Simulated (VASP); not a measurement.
# K2LiAlH6 (Fm-3m) in VASP: notebook

K2LiAlH6 is run at these levels: PBEsol; tasks: relaxation of the atoms.

All numbers are computed with VASP 6.6.1; they aren't measurements. Logs are shortened: lines on timing, memory, paths and dates and some standing lists are left out, and cuts for length are marked.

**1. The cell of the first run**

The structure is cubic, space group Fm-3m (No. 225). The conventional cell has a = 7.864 Å, b = 7.864 Å, c = 7.864 Å, α = 90.00°, β = 90.00°, γ = 90.00°. K (site symmetry -43m) has 12 H at 2.78 Å and 4 Li at 3.41 Å and 4 Al at 3.41 Å within 3.7 Å. Li (site symmetry m-3m) has 6 H at 2.12 Å within 2.8 Å. Within 2.4 Å of Al (site symmetry m-3m) lie 6 H at 1.81 Å. H (site symmetry 4mm) has 1 Al at 1.81 Å and 1 Li at 2.12 Å within 2.4 Å.

**2. Relaxation of the atoms, PBEsol (12.16 Å³/atom)**

Contents of INCAR:

```
PREC = Accurate
ENCUT = 520
EDIFF = 1E-6
ISMEAR = 0
SIGMA = 0.02
LREAL = False
LASPH = True
NELM = 80
ALGO = Normal
ISIF = 2
LWAVE = False
LCHARG = False
GGA = PS
IBRION = 2
NSW = 50
EDIFFG = -0.01
```

Contents of KPOINTS:

```
Automatic mesh
0
Gamma
  6 6 6
```

Contents of POSCAR:

```
K2LiAlH6
1.0
    0.0000000000      3.9317717440      3.9317717440
    3.9317717440      0.0000000000      3.9317717440
    3.9317717440      3.9317717440      0.0000000000
K Li Al H
2 1 1 6
Direct
    0.7500000000      0.7500000000      0.7500000000
    0.2500000000      0.2500000000      0.2500000000
    0.5000000000      0.5000000000      0.5000000000
    0.0000000000      0.0000000000      0.0000000000
    0.7701989033      0.2298010967      0.2298010967
    0.7701989033      0.2298010967      0.7701989033
    0.2298010967      0.7701989033      0.7701989033
    0.2298010967      0.7701989033      0.2298010967
    0.2298010967      0.2298010967      0.7701989033
    0.7701989033      0.7701989033      0.2298010967
```

Potentials or basis: VASP PAW PBE potentials, release 64 (K_sv, Li_sv, Al, H).

Command:

```console
$ cat potpaw_PBE.64/K_sv/POTCAR potpaw_PBE.64/Li_sv/POTCAR potpaw_PBE.64/Al/POTCAR potpaw_PBE.64/H/POTCAR > POTCAR
$ mpirun -np 1 vasp_std > vasp.out
```

OUTCAR:

```text
PREC = Accurate
   ENCUT = 520
   EDIFF = 1E-6
   ISMEAR = 0
   LREAL = False
   LASPH = True
   NELM = 80
   ISIF = 2
   GGA = PS
   IBRION = 2
   NSW = 50
   EDIFFG = -0.01

 ion  position               nearest neighbor table
   1  0.750  0.750  0.750-   4 3.41   4 3.41   4 3.41   4 3.41
   2  0.250  0.250  0.250-   4 3.41   4 3.41   4 3.41   4 3.41
   3  0.500  0.500  0.500-
   4  0.000  0.000  0.000-   5 1.81   6 1.81   7 1.81   8 1.81   9 1.81  10 1.81   1 3.41   1 3.41
                             1 3.41   2 3.41   2 3.41   2 3.41   2 3.41   1 3.41
   5  0.770  0.230  0.230-   4 1.81
   6  0.770  0.230  0.770-   4 1.81
   7  0.230  0.770  0.770-   4 1.81
   8  0.230  0.770  0.230-   4 1.81
   9  0.230  0.230  0.770-   4 1.81
  10  0.770  0.770  0.230-   4 1.81

  LATTYP: Found a face centered cubic cell.
 ALAT       =     7.8635434880

  Lattice vectors:

 A1 = (   0.0000000000,   3.9317717440,   3.9317717440)
 A2 = (   3.9317717440,   0.0000000000,   3.9317717440)
 A3 = (   3.9317717440,   3.9317717440,   0.0000000000)

Analysis of symmetry for initial positions (statically):
=====================================================================
 Subroutine PRICEL returns:
 Original cell was already a primitive cell.

 Routine SETGRP: Setting up the symmetry group for a
 face centered cubic supercell.

 Subroutine GETGRP returns: Found 48 space group operations
 (whereof 48 operations were pure point group operations)
 out of a pool of 48 trial point group operations.

The static configuration has the point symmetry O_h .

Analysis of symmetry for dynamics (positions and initial velocities):
=====================================================================
 Subroutine PRICEL returns:
 Original cell was already a primitive cell.

 Routine SETGRP: Setting up the symmetry group for a
 face centered cubic supercell.

 Subroutine GETGRP returns: Found 48 space group operations
 (whereof 48 operations were pure point group operations)
 out of a pool of 48 trial point group operations.

The dynamic configuration has the point symmetry O_h .

 Subroutine INISYM returns: Found 48 space group operations
 (whereof 48 operations are pure point group operations),
 and found     1 'primitive' translations

----------------------------------------------------------------------------------------

                                     Primitive cell

  volume of cell :     121.5612

  direct lattice vectors                    reciprocal lattice vectors
     0.000000000  3.931771744  3.931771744    -0.127169132  0.127169132  0.127169132
     3.931771744  0.000000000  3.931771744     0.127169132 -0.127169132  0.127169132
     3.931771744  3.931771744  0.000000000     0.127169132  0.127169132 -0.127169132

  length of vectors
     5.560364925  5.560364925  5.560364925     0.220263398  0.220263398  0.220263398

  position of ions in fractional coordinates (direct lattice)
     0.750000000  0.750000000  0.750000000
     0.250000000  0.250000000  0.250000000
     0.500000000  0.500000000  0.500000000
     0.000000000  0.000000000  0.000000000
     0.770198903  0.229801097  0.229801097
     0.770198903  0.229801097  0.770198903
     0.229801097  0.770198903  0.770198903
     0.229801097  0.770198903  0.229801097
     0.229801097  0.229801097  0.770198903
     0.770198903  0.770198903  0.229801097

  ion indices of the primitive-cell ions
   primitive index   ion index
                 1           1
                 2           2
                 3           3
                 4           4
                 5           5
                 6           6
                 7           7
                 8           8
                 9           9
                10          10

----------------------------------------------------------------------------------------

 KPOINTS: Automatic mesh

Automatic generation of k-mesh.
 Grid dimensions read from file:
 generate k-points for:    6    6    6

 Generating k-lattice:

  Cartesian coordinates                     Fractional coordinates (reciprocal lattice)
    -0.021194855  0.021194855  0.021194855     0.166666667  0.000000000  0.000000000
     0.021194855 -0.021194855  0.021194855     0.000000000  0.166666667  0.000000000
     0.021194855  0.021194855 -0.021194855     0.000000000  0.000000000  0.166666667

  Length of vectors
     0.036710566  0.036710566  0.036710566

  Shift w.r.t. Gamma in fractional coordinates (k-lattice)
     0.000000000  0.000000000  0.000000000

 Subroutine IBZKPT returns following result:
 ===========================================

 Found     16 irreducible k-points:

 Following reciprocal coordinates:
            Coordinates               Weight
  0.000000  0.000000  0.000000      1.000000
  0.166667  0.000000  0.000000      8.000000
  0.333333  0.000000  0.000000      8.000000
  0.500000  0.000000  0.000000      4.000000
  0.166667  0.166667  0.000000      6.000000
  0.333333  0.166667  0.000000     24.000000
[... 8 lines left out ...]
 -0.333333  0.333333  0.166667     24.000000
 -0.333333  0.500000  0.166667     12.000000
   k-points           NKPTS =     16   k-points in BZ     NKDIM =     16   number of bands    NBANDS=     21
   number of dos      NEDOS =    301   number of ions     NIONS =     10
   total plane-waves  NPLWV =  74088
   dimension x,y,z NGX =    42 NGY =   42 NGZ =   42
   dimension x,y,z NGXF=    84 NGYF=   84 NGZF=   84
   ions per type =               2   1   1   6
   NGX,Y,Z   is equivalent  to a cutoff of  12.56, 12.56, 12.56 a.u.
   NGXF,Y,Z  is equivalent  to a cutoff of  25.11, 25.11, 25.11 a.u.
 SYSTEM =  unknown system
   PREC   = accura    normal or accurate (medium, high low for compatibility)
   ISTART =      0    job   : 0-new  1-cont  2-samecut
   ICHARG =      2    charge: 1-file 2-atom 10-const
   ISPIN  =      1    spin polarized calculation?
   LNONCOLLINEAR =      F non collinear calculations
   LSORBIT =      F    spin-orbit coupling
   LASPH  =      T    aspherical Exc in radial PAW
   ENCUT  =  520.0 eV  38.22 Ry    6.18 a.u.  10.34 10.34 10.34*2*pi/ulx,y,z
   NELM   =     80;   NELMIN=  2; NELMDL= -5     # of ELM steps
   EDIFF  = 0.1E-05   stopping-criterion for ELM
   LREAL  =      F    real-space projection
   EDIFFG = -.1E-01   stopping-criterion for IOM
   NSW    =     50    number of steps for IOM
   IBRION =      2    ionic relax: 0-MD 1-quasi-New 2-CG
   NFREE  =      1    steps in history (QN), initial steepest desc. (CG)
   ISIF   =      2    stress and relaxation
   ISYM   =      2    0-nonsym 1-usesym 2-fastsym
   POTIM  = 0.5000    time-step for ionic-motion
   TEBEG  =    0.0;   TEEND  =   0.0 temperature during run
   PSTRESS=    0.0 pullay stress
   NELECT =      30.0000    total number of electrons
   NUPDOWN=      -1.0000    fix difference up-down
   EMIN   =  10.00;   EMAX   =-10.00  energy-range for DOS
   EFERMI =   0.00;   METHOD = LEGACY
   ISMEAR =     0;   SIGMA  =   0.02  broadening in eV -4-tet -1-fermi 0-gaus
   EFERMI_NEDOS =   21; number of points for ismear=-14 and -15
   IALGO  =     38    algorithm
   IMIX   =      4    mixing-type and parameters
     AMIX     =   0.40;   BMIX     =  1.00
     AMIX_MAG =   1.60;   BMIX_MAG =  1.00
  volume/ion in A,a.u.               =      12.16        82.03
  Fermi-wavevector in a.u.,A,eV,Ry     =   1.026874  1.940510 14.346925  1.054469
  Thomas-Fermi vector in A             =   2.160789
   LORBIT       =      0    0 simple, 1 ext, 2 COOP (PROOUT), +10 PAW based schemes
   GGA     = PS    functional components
   LHFCALC =     F    Hartree Fock is set to
   AEXX    =    0.0000 exact exchange contribution
   IVDW    =     0    specifies the selected vdW correction
   LEPSILON=     F    determine dielectric tensor
   LRPA    =     F    only Hartree local field effects (RPA)
 conjugate gradient relaxation of ions
 non-spin polarized calculation
 Gauss-broadening in eV      SIGMA  =   0.02
  energy-cutoff  :      520.00
  volume of cell :      121.56
 maximum number of plane-waves:      3293
 NGX is ok and might be reduce to    42
   NGX = 21   NGY = 21   NGZ = 21

--------------------------------------- Ionic step        1  -------------------------------------------

 number of electron      30.0000011 magnetization

 Free energy of the ion-electron system (eV)
  ---------------------------------------------------
  ext. energy  EPLUGINS =         0.00000000
  ---------------------------------------------------
  free energy    TOTEN  =       -30.92846689 eV

  energy without entropy =      -30.92846689  energy(sigma->0) =      -30.92846689

------------------------ aborting loop because EDIFF is reached ----------------------------------------

  FORCE on cell =-STRESS in cart. coord.  units (eV):
  Direction    XX          YY          ZZ          XY          YZ          ZX
  --------------------------------------------------------------------------------------
  -------------------------------------------------------------------------------------
  Total       -1.4417365     -1.4417365     -1.4417365      0.0000000      0.0000000      0.0000000
  in kB      -19.0020993    -19.0020993    -19.0020993      0.0000000      0.0000000      0.0000000
  external PRESSURE =     -19.0020993 kB  Pullay stress =       0.0000000 kB

 VOLUME and BASIS-vectors are now :
 -----------------------------------------------------------------------------
  energy-cutoff  :      520.00
  volume of cell :      121.56
      direct lattice vectors                 reciprocal lattice vectors
     0.000000000  3.931771744  3.931771744    -0.127169132  0.127169132  0.127169132
     3.931771744  0.000000000  3.931771744     0.127169132 -0.127169132  0.127169132
     3.931771744  3.931771744  0.000000000     0.127169132  0.127169132 -0.127169132
[... 46 lines left out ...]
 -----------------------------------------------------------------------------------
      5.89766      5.89766      5.89766        -0.000000     -0.000000      0.000000
      1.96589      1.96589      1.96589        -0.000000      0.000000     -0.000000
      3.93177      3.93177      3.93177        -0.000000      0.000000     -0.000000
      3.93177      7.86354      3.93177        -0.000000      0.000000     -0.000000
      1.80320      3.93177      3.93177        -0.051585      0.000000      0.000000
      3.93177      6.06034      3.93177        -0.000000      0.051585      0.000000
      6.06034      3.93177      3.93177         0.051585      0.000000      0.000000
      3.93177      1.80320      3.93177        -0.000000     -0.051585      0.000000
      3.93177      3.93177      1.80320        -0.000000      0.000000     -0.051585
      3.93177      3.93177      6.06034        -0.000000      0.000000      0.051585
 -----------------------------------------------------------------------------------
    total drift:                               -0.000000     -0.000000     -0.000000

  FREE ENERGIE OF THE ION-ELECTRON SYSTEM (eV)
  ---------------------------------------------------
  free  energy   TOTEN  =       -30.9299859253 eV

  energy  without entropy=      -30.9299859253  energy(sigma->0) =      -30.92998593

--------------------------------------- Ionic step        3  -------------------------------------------

 number of electron      30.0000008 magnetization

 Free energy of the ion-electron system (eV)
  ---------------------------------------------------
  ext. energy  EPLUGINS =         0.00000000
  ---------------------------------------------------
  free energy    TOTEN  =       -30.93105217 eV

  energy without entropy =      -30.93105217  energy(sigma->0) =      -30.93105217

 E-fermi :   0.5075     XC(G=0):  -8.5784

 val. band max:        0.2898519739   @ k =   0.5000   0.5000   0.0000
 cond. band min:       2.4762693822   @ k =   0.0000   0.0000   0.0000
 fundamental gap:      2.1864174083
 Fermi energy:         0.5075054556

 k-point     1 :       0.0000    0.0000    0.0000
  band No.  band energies     occupation
      1     -44.4536      2.00000
      2     -28.6623      2.00000
      3     -28.6151      2.00000
      4     -12.3427      2.00000
      5     -12.3427      2.00000
      6     -12.3427      2.00000
[... 13 lines left out ...]
     20       6.0287      0.00000
     21       6.0287      0.00000
[... 380 lines left out ...]
 POSITION                                       TOTAL-FORCE (eV/Angst)
 -----------------------------------------------------------------------------------
      5.89766      5.89766      5.89766        -0.000000     -0.000000      0.000000
      1.96589      1.96589      1.96589        -0.000000      0.000000      0.000000
      3.93177      3.93177      3.93177        -0.000000      0.000000      0.000000
      0.00000      0.00000      0.00000        -0.000000      0.000000      0.000000
      1.79616      3.93177      3.93177         0.001520      0.000000      0.000000
      3.93177      6.06738      3.93177        -0.000000     -0.001520      0.000000
      6.06738      3.93177      3.93177        -0.001520      0.000000      0.000000
      3.93177      1.79616      3.93177        -0.000000      0.001520      0.000000
      3.93177      3.93177      1.79616        -0.000000      0.000000      0.001520
      3.93177      3.93177      6.06738        -0.000000      0.000000     -0.001520
 -----------------------------------------------------------------------------------
    total drift:                               -0.000000     -0.000000      0.000000

  FREE ENERGIE OF THE ION-ELECTRON SYSTEM (eV)
  ---------------------------------------------------
  free  energy   TOTEN  =       -30.9310521708 eV

  energy  without entropy=      -30.9310521708  energy(sigma->0) =      -30.93105217

 reached required accuracy - stopping structural energy minimisation
```

It took 1.7 min on 1 thread of Intel Xeon 8259CL, shared host; peak memory 0.29 GiB.

Results:

- Free energy: -30.9311 eV
- Energy gained by relaxing: 0.3 meV/atom
- Ionic steps: 3
- Band gap on the k mesh: 2.19 eV (least direct gap 2.70 eV)

The path:
| step | energy change (eV) | largest force (eV/Å) | pressure (GPa) |
| --- | --- | --- | --- |
| 1 | 0.0000 | 0.0798 | -1.90 |
| 2 | -0.0015 | 0.0516 | -1.82 |
| 3 | -0.0026 | 0.0015 | -1.67 |

Final structure:
```xyz
10
Lattice="0.0000 3.9318 3.9318 3.9318 0.0000 3.9318 3.9318 3.9318 0.0000" Properties=species:S:1:pos:R:3 pbc="T T T"
K     5.8977    5.8977    5.8977
K     1.9659    1.9659    1.9659
Li    3.9318    3.9318    3.9318
Al    0.0000    0.0000    0.0000
H     1.7962    3.9318    3.9318
H     3.9318    6.0674    3.9318
H     6.0674    3.9318    3.9318
H     3.9318    1.7962    3.9318
H     3.9318    3.9318    1.7962
H     3.9318    3.9318    6.0674
```

Caveat: the cutoff is under 1.25 times the usual one of these potentials, so pressure, stress and relaxed cells hold a basis-set (Pulay) error; the PAW data sets were made with another functional, which shifts forces and pressure a little. A k mesh can miss the band edges.

**3. Relaxation of the atoms, PBEsol (12.61 Å³/atom)**

This run uses another cell than the first one, of 12.61 Å³/atom.

Contents of INCAR:

```
SYSTEM = K2LiAlH6
PREC     = Accurate       ! precision mode
ENCUT    = 520            ! plane-wave cutoff, eV
EDIFF    = 1E-6           ! SCF threshold, eV
ISMEAR   = 0              ! smearing method
SIGMA    = 0.02           ! smearing width, eV
LREAL    = .FALSE.        ! projectors in reciprocal space
LASPH    = .TRUE.         ! aspherical terms in the spheres
NELM     = 100            ! most SCF steps
ALGO     = Normal         ! electronic algorithm
ISIF     = 2              ! what is computed and relaxed
LWAVE    = .FALSE.        ! write WAVECAR
LCHARG   = .FALSE.        ! write CHGCAR
GGA      = PS             ! functional
IBRION   = 2              ! ionic algorithm
NSW      = 50             ! ionic steps
EDIFFG   = -0.01          ! ionic threshold
```

Contents of KPOINTS:

```
Automatic mesh
0
G
  6 6 6
  0 0 0
```

Contents of POSCAR:

```
K2LiAlH6
1.0
    0.0000000000      3.9806186236      3.9806186236
    3.9806186236      0.0000000000      3.9806186236
    3.9806186236      3.9806186236      0.0000000000
K Li Al H
2 1 1 6
Direct
    0.7500000000      0.7500000000      0.7500000000
    0.2500000000      0.2500000000      0.2500000000
    0.5000000000      0.5000000000      0.5000000000
    0.0000000000      0.0000000000      0.0000000000
    0.7715502871      0.2284497129      0.2284497129
    0.7715502871      0.2284497129      0.7715502871
    0.2284497129      0.7715502871      0.7715502871
    0.2284497129      0.7715502871      0.2284497129
    0.2284497129      0.2284497129      0.7715502871
    0.7715502871      0.7715502871      0.2284497129
```

Potentials or basis: VASP PAW PBE potentials, release 64 (K_sv, Li_sv, Al, H).

Command:

```console
$ cat potpaw_PBE.64/K_sv/POTCAR potpaw_PBE.64/Li_sv/POTCAR potpaw_PBE.64/Al/POTCAR potpaw_PBE.64/H/POTCAR > POTCAR
$ mpirun -np 1 vasp_std > vasp.out
```

Wall time 76 s (1 thread of Intel Xeon Platinum 8488C (Sapphire Rapids), shared host); peak memory 0.28 GiB.

Results (log left out):

```
Free energy               : -30.8737 eV
Energy gained by relaxing : 0.4 meV/atom
Ionic steps               : 3
Band gap on the k mesh    : 2.09 eV (least direct gap 2.57 eV)
```

Forces on the atoms (eV/Å):
```
K    0.000  0.000  0.000
K    0.000  0.000  0.000
Li   0.000  0.000  0.000
Al   0.000  0.000  0.000
H    0.002  0.000  0.000
H    0.000 -0.002  0.000
H   -0.002  0.000  0.000
H    0.000  0.002  0.000
H    0.000  0.000  0.002
H    0.000  0.000 -0.002
```

Step by step:
```
step  energy change (eV)  largest force (eV/Å)  pressure (GPa)
   1              0.0000                0.1018           -2.83
   2             -0.0025                0.0675           -2.73
   3             -0.0044                0.0023           -2.53
```

Final structure:
```xyz
10
Lattice="0.0000 3.9806 3.9806 3.9806 0.0000 3.9806 3.9806 3.9806 0.0000" Properties=species:S:1:pos:R:3 pbc="T T T"
K     5.9709    5.9709    5.9709
K     1.9903    1.9903    1.9903
Li    3.9806    3.9806    3.9806
Al    0.0000    0.0000    0.0000
H     1.8042    3.9806    3.9806
H     3.9806    6.1571    3.9806
H     6.1571    3.9806    3.9806
H     3.9806    1.8042    3.9806
H     3.9806    3.9806    1.8042
H     3.9806    3.9806    6.1571
```

Levels at points of the mesh, in eV from the valence-band top:
```csv
k point,band 11,band 12,band 13,band 14,band 15,band 16,band 17,band 18,band 19,band 20
"(0.00, 0.00, 0.00)",-2.72,-2.72,-2.72,-0.48,-0.48,2.09,5.10,5.10,5.10,5.63
"(0.50, 0.00, 0.00)",-3.58,-2.28,-2.28,-1.06,-1.06,2.99,3.98,5.91,5.91,6.45
"(0.50, 0.50, 0.00)",-3.33,-2.55,-2.55,-2.05,0.00,3.51,4.82,4.82,5.71,6.13
```

Caveat: the cutoff is under 1.25 times the usual one of these potentials, so pressure, stress and relaxed cells hold a basis-set (Pulay) error; the PAW data sets were made with another functional, which shifts forces and pressure a little.
